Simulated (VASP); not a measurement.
# MoPd (P-6m2) in VASP: a series of runs

Runs on MoPd. Level: PBEsol+D4. Tasks: single point.

Everything below comes from runs of VASP 6.6.1. Logs are shortened: lines on timing, memory, paths and dates and some standing lists are left out, and cuts for length are marked.

## Step 1: Starting point

It takes space group P-6m2 (No. 187, hexagonal). Conventional cell: a = 2.794 Å, b = 2.794 Å, c = 4.566 Å, α = 90.00°, β = 90.00°, γ = 120.00°. Mo (site symmetry -6m2) has 6 Mo at 2.79 Å and 6 Pd at 2.80 Å as nearest neighbours. Pd (site symmetry -6m2) is surrounded by 6 Pd at 2.79 Å and 6 Mo at 2.80 Å.

The cell comes from a database or a generator and needn't be the stable form of this composition.

## Step 2: Single point, PBEsol+D4

Input file INCAR:

```
PREC     = Accurate       # precision mode
ENCUT    = 520            # plane-wave cutoff, eV
EDIFF    = 1E-7           # SCF threshold, eV
ISMEAR   = -1             # smearing method
SIGMA    = 0.2            # smearing width, eV
LREAL    = False          # projectors in reciprocal space
LASPH    = True           # aspherical terms in the spheres
NELM     = 60             # most SCF steps
ALGO     = Normal         # electronic algorithm
ISIF     = 2              # what is computed and relaxed
LWAVE    = False          # write WAVECAR
LCHARG   = False          # write CHGCAR
GGA      = PS             # functional
IVDW     = 13             # dispersion correction
NBANDS   = 19             # bands
```

Input file KPOINTS:

```
Automatic mesh
0
Gamma
  7 7 4
```

Input file POSCAR:

```
MoPd
1.0
    2.7938960000      0.0000000000      0.0000000000
   -1.3969480000      2.4195849115      0.0000000000
    0.0000000000      0.0000000000      4.5663710000
Mo Pd
1 1
Direct
    0.6666670000      0.3333330000      0.5000000000
    0.3333330000      0.6666670000      0.0000000000
```

Potentials or basis: VASP PAW PBE potentials, release 64 (Mo_sv, Pd).

Command:

```sh
> cat potpaw_PBE.64/Mo_sv/POTCAR potpaw_PBE.64/Pd/POTCAR > POTCAR
> mpirun -np 1 vasp_std > vasp.out
```

OUTCAR:

```text
PREC = Accurate
   ENCUT = 520
   EDIFF = 1E-7
   ISMEAR = -1
   LREAL = False
   LASPH = True
   NELM = 60
   ISIF = 2
   GGA = PS
   IVDW = 13

 ion  position               nearest neighbor table
   1  0.667  0.333  0.500-   2 2.80   2 2.80   2 2.80   2 2.80   2 2.80   2 2.80
   2  0.333  0.667  0.000-   1 2.80   1 2.80   1 2.80   1 2.80   1 2.80   1 2.80

  LATTYP: Found a hexagonal cell.
 ALAT       =     2.7938960000
 C/A-ratio  =     1.6344097991

  Lattice vectors:

 A1 = (   2.7938960000,   0.0000000000,   0.0000000000)
 A2 = (  -1.3969480000,   2.4195849115,   0.0000000000)
 A3 = (   0.0000000000,   0.0000000000,   4.5663710000)

Analysis of symmetry for initial positions (statically):
=====================================================================
 Subroutine PRICEL returns:
 Original cell was already a primitive cell.

 Routine SETGRP: Setting up the symmetry group for a
 hexagonal supercell.

 Subroutine GETGRP returns: Found 12 space group operations
 (whereof 12 operations were pure point group operations)
 out of a pool of 24 trial point group operations.

The static configuration has the point symmetry D_3h.

Analysis of symmetry for dynamics (positions and initial velocities):
=====================================================================
 Subroutine PRICEL returns:
 Original cell was already a primitive cell.

 Routine SETGRP: Setting up the symmetry group for a
 hexagonal supercell.

 Subroutine GETGRP returns: Found 12 space group operations
 (whereof 12 operations were pure point group operations)
 out of a pool of 24 trial point group operations.

The dynamic configuration has the point symmetry D_3h.

 Subroutine INISYM returns: Found 12 space group operations
 (whereof 12 operations are pure point group operations),
 and found     1 'primitive' translations

----------------------------------------------------------------------------------------

                                     Primitive cell

  volume of cell :      30.8690

  direct lattice vectors                    reciprocal lattice vectors
     2.793896000  0.000000000  0.000000000     0.357923130  0.206647015  0.000000000
    -1.396948000  2.419584911  0.000000000     0.000000000  0.413294030  0.000000000
     0.000000000  0.000000000  4.566371000     0.000000000  0.000000000  0.218992281

  length of vectors
     2.793896000  2.793896000  4.566371000     0.413294030  0.413294030  0.218992281

  position of ions in fractional coordinates (direct lattice)
     0.666667000  0.333333000  0.500000000
     0.333333000  0.666667000  0.000000000

  ion indices of the primitive-cell ions
   primitive index   ion index
                 1           1
                 2           2

----------------------------------------------------------------------------------------

 KPOINTS: Automatic mesh

Automatic generation of k-mesh.
 Grid dimensions read from file:
 generate k-points for:    7    7    4

 Generating k-lattice:

  Cartesian coordinates                     Fractional coordinates (reciprocal lattice)
     0.051131876  0.029521002  0.000000000     0.142857143 -0.000000000  0.000000000
     0.000000000  0.059042004  0.000000000     0.000000000  0.142857143  0.000000000
     0.000000000  0.000000000  0.054748070     0.000000000  0.000000000  0.250000000

  Length of vectors
     0.059042004  0.059042004  0.054748070

  Shift w.r.t. Gamma in fractional coordinates (k-lattice)
     0.000000000  0.000000000  0.000000000

 Subroutine IBZKPT returns following result:
 ===========================================

 Found     24 irreducible k-points:

 Following reciprocal coordinates:
            Coordinates               Weight
  0.000000  0.000000  0.000000      1.000000
  0.142857 -0.000000  0.000000      6.000000
  0.285714  0.000000  0.000000      6.000000
  0.428571  0.000000  0.000000      6.000000
  0.142857  0.142857  0.000000      6.000000
  0.285714  0.142857  0.000000     12.000000
[... 16 lines left out ...]
  0.428571  0.142857  0.500000      6.000000
  0.285714  0.285714  0.500000      6.000000
   k-points           NKPTS =     24   k-points in BZ     NKDIM =     24   number of bands    NBANDS=     19
   number of dos      NEDOS =    301   number of ions     NIONS =      2
   total plane-waves  NPLWV =  20736
   dimension x,y,z NGX =    24 NGY =   24 NGZ =   36
   dimension x,y,z NGXF=    48 NGYF=   48 NGZF=   72
   ions per type =               1   1
   NGX,Y,Z   is equivalent  to a cutoff of  14.28, 14.28, 13.11 a.u.
   NGXF,Y,Z  is equivalent  to a cutoff of  28.56, 28.56, 26.21 a.u.
 SYSTEM =  unknown system
   PREC   = accura    normal or accurate (medium, high low for compatibility)
   ISTART =      0    job   : 0-new  1-cont  2-samecut
   ICHARG =      2    charge: 1-file 2-atom 10-const
   ISPIN  =      1    spin polarized calculation?
   LNONCOLLINEAR =      F non collinear calculations
   LSORBIT =      F    spin-orbit coupling
   LASPH  =      T    aspherical Exc in radial PAW
   ENCUT  =  520.0 eV  38.22 Ry    6.18 a.u.   5.19  5.19  8.49*2*pi/ulx,y,z
   NELM   =     60;   NELMIN=  2; NELMDL= -5     # of ELM steps
   EDIFF  = 0.1E-06   stopping-criterion for ELM
   LREAL  =      F    real-space projection
   EDIFFG = 0.1E-05   stopping-criterion for IOM
   NSW    =      0    number of steps for IOM
   IBRION =     -1    ionic relax: 0-MD 1-quasi-New 2-CG
   NFREE  =      0    steps in history (QN), initial steepest desc. (CG)
   ISIF   =      2    stress and relaxation
   ISYM   =      2    0-nonsym 1-usesym 2-fastsym
   POTIM  = 0.5000    time-step for ionic-motion
   TEBEG  =    0.0;   TEEND  =   0.0 temperature during run
   PSTRESS=    0.0 pullay stress
   NELECT =      24.0000    total number of electrons
   NUPDOWN=      -1.0000    fix difference up-down
   EMIN   =  10.00;   EMAX   =-10.00  energy-range for DOS
   EFERMI =   0.00;   METHOD = LEGACY
   ISMEAR =    -1;   SIGMA  =   0.20  broadening in eV -4-tet -1-fermi 0-gaus
   EFERMI_NEDOS =   21; number of points for ismear=-14 and -15
   IALGO  =     38    algorithm
   IMIX   =      4    mixing-type and parameters
     AMIX     =   0.40;   BMIX     =  1.00
     AMIX_MAG =   1.60;   BMIX_MAG =  1.00
  volume/ion in A,a.u.               =      15.43       104.16
  Fermi-wavevector in a.u.,A,eV,Ry     =   1.505351  2.844701 30.831918  2.266082
  Thomas-Fermi vector in A             =   2.616211
   LORBIT       =      0    0 simple, 1 ext, 2 COOP (PROOUT), +10 PAW based schemes
   GGA     = PS    functional components
   LHFCALC =     F    Hartree Fock is set to
   AEXX    =    0.0000 exact exchange contribution
   IVDW    =    13    specifies the selected vdW correction
   LEPSILON=     F    determine dielectric tensor
   LRPA    =     F    only Hartree local field effects (RPA)
 non-spin polarized calculation
  energy-cutoff  :      520.00
  volume of cell :       30.87
 maximum number of plane-waves:       850
 NGX is ok and might be reduce to    24
   NGX = 11   NGY = 11   NGZ = 17

 number of electron      24.0000003 magnetization

 Free energy of the ion-electron system (eV)
  ---------------------------------------------------
  ext. energy  EPLUGINS =         0.00000000
  ---------------------------------------------------
  free energy    TOTEN  =       -17.75642947 eV

  energy without entropy =      -17.51302407  energy(sigma->0) =      -17.63472677

 E-fermi :  11.0725     XC(G=0): -13.3751

 val. band max:       11.0430854564   @ k =   0.0000   0.0000   0.5000
 cond. band min:      11.0791921288   @ k =   0.2857   0.2857   0.2500
 fundamental gap:      0.0361066724
 Fermi energy:        11.0725194637

 k-point     1 :       0.0000    0.0000    0.0000
  band No.  band energies     occupation
      1     -49.9026      2.00000
      2     -24.1084      2.00000
      3     -23.3274      2.00000
      4     -23.3274      2.00000
      5       3.6066      2.00000
      6       5.4817      2.00000
[... 11 lines left out ...]
     18      25.0786      0.00000
     19      27.4265      0.00000

 k-point     2 :       0.1429   -0.0000    0.0000
  band No.  band energies     occupation
      1     -49.8707      2.00000
      2     -24.0781      2.00000
      3     -23.5452      2.00000
      4     -23.3769      2.00000
      5       4.2628      2.00000
      6       5.9135      2.00000
[... 11 lines left out ...]
     18      26.1369      0.00000
     19      28.1227      0.00000

 k-point     3 :       0.2857    0.0000    0.0000
  band No.  band energies     occupation
      1     -49.7982      2.00000
      2     -24.0174      2.00000
      3     -24.0092      2.00000
      4     -23.4866      2.00000
      5       5.6028      2.00000
      6       6.2232      2.00000
[... 11 lines left out ...]
     18      22.6806      0.00000
     19      26.1789      0.00000

 k-point     4 :       0.4286    0.0000    0.0000
  band No.  band energies     occupation
      1     -49.7393      2.00000
      2     -24.3807      2.00000
      3     -23.9533      2.00000
      4     -23.5731      2.00000
      5       5.6456      2.00000
      6       6.1239      2.00000
[... 11 lines left out ...]
     18      20.6112      0.00000
     19      23.7043      0.00000

 k-point     5 :       0.1429    0.1429    0.0000
  band No.  band energies     occupation
      1     -49.8184      2.00000
      2     -24.0284      2.00000
      3     -23.8578      2.00000
      4     -23.4891      2.00000
      5       5.3732      2.00000
      6       6.4707      2.00000
[... 11 lines left out ...]
     18      24.9668      0.00000
     19      25.0616      0.00000
[... 334 lines left out ...]
      2     -24.0362      2.00000
      3     -23.8557      2.00000
      4     -23.4896      2.00000
      5       6.3818      2.00000
      6       6.4022      2.00000
[... 11 lines left out ...]
     18      26.1032      0.00000
     19      26.1515      0.00000

 k-point    22 :       0.2857    0.1429    0.5000
  band No.  band energies     occupation
      1     -49.7525      2.00000
      2     -24.2096      2.00000
      3     -23.9666      2.00000
      4     -23.6509      2.00000
      5       6.0690      2.00000
      6       6.1331      2.00000
[... 11 lines left out ...]
     18      23.8579      0.00000
     19      24.9699      0.00000

 k-point    23 :       0.4286    0.1429    0.5000
  band No.  band energies     occupation
      1     -49.7231      2.00000
      2     -24.3620      2.00000
      3     -23.9354      2.00000
      4     -23.7234      2.00000
      5       5.9149      2.00000
      6       5.9485      2.00000
[... 11 lines left out ...]
     18      21.5528      0.00000
     19      24.3504      0.00000

 k-point    24 :       0.2857    0.2857    0.5000
  band No.  band energies     occupation
      1     -49.7159      2.00000
      2     -24.2171      2.00000
      3     -23.9354      2.00000
      4     -23.9278      2.00000
      5       6.3589      2.00000
      6       6.5341      2.00000
[... 11 lines left out ...]
     18      21.4064      0.00000
     19      22.0004      0.00000

------------------------ aborting loop because EDIFF is reached ----------------------------------------

  DFT-D4 for vdW energy calculation

  Edisp (eV):   -0.63382

  FORCE on cell =-STRESS in cart. coord.  units (eV):
  Direction    XX          YY          ZZ          XY          YZ          ZX
  --------------------------------------------------------------------------------------
  -------------------------------------------------------------------------------------
  Total      -2.25371    -2.25371    -2.48055    -0.00000    -0.00000     0.00000
  in kB    -116.97338  -116.97338  -128.74650    -0.00000    -0.00000     0.00000
  external pressure =     -120.90 kB  Pullay stress =        0.00 kB

 VOLUME and BASIS-vectors are now :
 -----------------------------------------------------------------------------
  energy-cutoff  :      520.00
  volume of cell :       30.87
      direct lattice vectors                 reciprocal lattice vectors
     2.793896000  0.000000000  0.000000000     0.357923130  0.206647015  0.000000000
    -1.396948000  2.419584911  0.000000000     0.000000000  0.413294030  0.000000000
     0.000000000  0.000000000  4.566371000     0.000000000  0.000000000  0.218992281

 POSITION                                       TOTAL-FORCE (eV/Angst)
 -----------------------------------------------------------------------------------
      1.39695      0.80653      2.28319         0.000000      0.000000      0.000000
     -0.00000      1.61306      0.00000        -0.000000      0.000000      0.000000
 -----------------------------------------------------------------------------------
    total drift:                               -0.002075      0.001198      0.000000

  FREE ENERGIE OF THE ION-ELECTRON SYSTEM (eV)
  ---------------------------------------------------
  free  energy   TOTEN  =       -18.3902493742 eV

  energy  without entropy=      -18.1468439761  energy(sigma->0) =      -18.26854668
```

Run time: 7.3 s. Hardware: 1 thread of Intel Xeon 6975P-C, shared host; peak memory 0.16 GiB.

Results:

- Free energy: -18.3902 eV
- Pressure: -12.1 GPa
- Band gap on the k mesh: none (metal or under the smearing width)
- Dispersion energy per atom: -0.317 eV

Stress tensor (GPa, compression positive):
```
-11.70   0.00   0.00
  0.00 -11.70   0.00
  0.00   0.00 -12.87
```

Caveat: the k mesh is coarse (spacing up to 0.37 Å⁻¹), so the values aren't converged; the PAW data sets were made with another functional, which shifts forces and pressure a little; pairwise dispersion overbinds metals, which lowers pressure and volume.

## Step 3: Single point, PBEsol+D4

Input file INCAR:

```
SYSTEM = MoPd
PREC = Accurate
ENCUT = 520
EDIFF = 1E-7
ISMEAR = -1
SIGMA = 0.2
LREAL = .FALSE.
LASPH = .TRUE.
NELM = 100
ALGO = Normal
ISIF = 2
LWAVE = .FALSE.
LCHARG = .FALSE.
GGA = PS
IVDW = 13
NBANDS = 19
```

Input file KPOINTS:

```
regular mesh
0
G
  7 7 4
  0 0 0
```

POSCAR is that of step 2.

Potentials or basis: VASP PAW PBE potentials, release 64 (Mo_sv, Pd).

Command:

```sh
> cat potpaw_PBE.64/Mo_sv/POTCAR potpaw_PBE.64/Pd/POTCAR > POTCAR
> mpirun -np 1 vasp_std > vasp.out
```

OUTCAR:

```text
SYSTEM = MoPd
   PREC = Accurate
   ENCUT = 520
   EDIFF = 1E-7
   ISMEAR = -1
   LREAL = .FALSE.
   LASPH = .TRUE.
   NELM = 100
   ISIF = 2
   GGA = PS
   IVDW = 13

 ion  position               nearest neighbor table
   1  0.667  0.333  0.500-   2 2.80   2 2.80   2 2.80   2 2.80   2 2.80   2 2.80
   2  0.333  0.667  0.000-   1 2.80   1 2.80   1 2.80   1 2.80   1 2.80   1 2.80

  LATTYP: Found a hexagonal cell.
 ALAT       =     2.7938960000
 C/A-ratio  =     1.6344097991

  Lattice vectors:

 A1 = (   2.7938960000,   0.0000000000,   0.0000000000)
 A2 = (  -1.3969480000,   2.4195849115,   0.0000000000)
 A3 = (   0.0000000000,   0.0000000000,   4.5663710000)

Analysis of symmetry for initial positions (statically):
=====================================================================
 Subroutine PRICEL returns:
 Original cell was already a primitive cell.

 Routine SETGRP: Setting up the symmetry group for a
 hexagonal supercell.

 Subroutine GETGRP returns: Found 12 space group operations
 (whereof 12 operations were pure point group operations)
 out of a pool of 24 trial point group operations.

The static configuration has the point symmetry D_3h.
[... 157 lines left out ...]
  free energy    TOTEN  =       -17.75642947 eV

  energy without entropy =      -17.51302407  energy(sigma->0) =      -17.63472677

 E-fermi :  11.0725     XC(G=0): -13.3751

 val. band max:       11.0430854564   @ k =   0.0000   0.0000   0.5000
 cond. band min:      11.0791921288   @ k =   0.2857   0.2857   0.2500
 fundamental gap:      0.0361066724
 Fermi energy:        11.0725194637

 k-point     1 :       0.0000    0.0000    0.0000
  band No.  band energies     occupation
      1     -49.9026      2.00000
      2     -24.1084      2.00000
      3     -23.3274      2.00000
      4     -23.3274      2.00000
      5       3.6066      2.00000
      6       5.4817      2.00000
[... 505 lines left out ...]
      6       6.5341      2.00000
[... 11 lines left out ...]
     18      21.4064      0.00000
     19      22.0004      0.00000

------------------------ aborting loop because EDIFF is reached ----------------------------------------

  DFT-D4 for vdW energy calculation

  Edisp (eV):   -0.63382

  FORCE on cell =-STRESS in cart. coord.  units (eV):
  Direction    XX          YY          ZZ          XY          YZ          ZX
  --------------------------------------------------------------------------------------
  -------------------------------------------------------------------------------------
  Total      -2.25371    -2.25371    -2.48055    -0.00000    -0.00000     0.00000
  in kB    -116.97338  -116.97338  -128.74650    -0.00000    -0.00000     0.00000
  external pressure =     -120.90 kB  Pullay stress =        0.00 kB

 VOLUME and BASIS-vectors are now :
 -----------------------------------------------------------------------------
  energy-cutoff  :      520.00
  volume of cell :       30.87
      direct lattice vectors                 reciprocal lattice vectors
     2.793896000  0.000000000  0.000000000     0.357923130  0.206647015  0.000000000
    -1.396948000  2.419584911  0.000000000     0.000000000  0.413294030  0.000000000
     0.000000000  0.000000000  4.566371000     0.000000000  0.000000000  0.218992281

 POSITION                                       TOTAL-FORCE (eV/Angst)
 -----------------------------------------------------------------------------------
      1.39695      0.80653      2.28319         0.000000      0.000000      0.000000
     -0.00000      1.61306      0.00000        -0.000000      0.000000      0.000000
 -----------------------------------------------------------------------------------
    total drift:                               -0.002075      0.001198      0.000000

  FREE ENERGIE OF THE ION-ELECTRON SYSTEM (eV)
  ---------------------------------------------------
  free  energy   TOTEN  =       -18.3902493742 eV

  energy  without entropy=      -18.1468439761  energy(sigma->0) =      -18.26854668
```

OSZICAR:

```text
N       E                     dE             d eps       ncg     rms          rms(c)
DAV:   1     0.197912270356E+03    0.19791E+03   -0.14563E+04   912   0.130E+03
DAV:   2    -0.148854182315E+02   -0.21280E+03   -0.20777E+03  1038   0.365E+02
DAV:   3    -0.190719900404E+02   -0.41866E+01   -0.41413E+01  1027   0.533E+01
DAV:   4    -0.190954391594E+02   -0.23449E-01   -0.23444E-01   999   0.408E+00
DAV:   5    -0.190957275012E+02   -0.28834E-03   -0.28833E-03  1019   0.468E-01    0.160E+01
DAV:   6    -0.180292993230E+02    0.10664E+01   -0.44395E+00   993   0.172E+01    0.595E+00
DAV:   7    -0.181297449123E+02   -0.10045E+00   -0.41241E+00   948   0.129E+01    0.483E+00
DAV:   8    -0.177692631281E+02    0.36048E+00   -0.22806E+00   942   0.880E+00    0.146E+00
DAV:   9    -0.177582356551E+02    0.11027E-01   -0.71008E-02   972   0.190E+00    0.414E-01
DAV:  10    -0.177564264374E+02    0.18092E-02   -0.69786E-03   993   0.590E-01    0.123E-01
DAV:  11    -0.177564329645E+02   -0.65272E-05   -0.24765E-04   998   0.112E-01    0.362E-02
DAV:  12    -0.177564299252E+02    0.30393E-05   -0.34831E-05   999   0.471E-02    0.860E-03
DAV:  13    -0.177564294527E+02    0.47250E-06   -0.30531E-06   987   0.115E-02    0.267E-03
DAV:  14    -0.177564294711E+02   -0.18405E-07   -0.12562E-07   594   0.276E-03
   1 F= -.18390249E+02 E0= -.18268547E+02  d E =-.243405E+00
```

Run time: 8 s. Hardware: 1 thread of Intel Xeon 6975P-C, shared host; peak memory 0.16 GiB.

Results:

| Item | Value |
| --- | --- |
| Free energy | -18.3902 eV |
| Pressure | -12.1 GPa |
| Band gap on the k mesh | none (metal or under the smearing width) |
| Dispersion energy per atom | -0.317 eV |

Caveat: the k mesh is coarse (spacing up to 0.37 Å⁻¹), so the values aren't converged; the PAW data sets were made with another functional, which shifts forces and pressure a little; pairwise dispersion overbinds metals, which lowers pressure and volume.
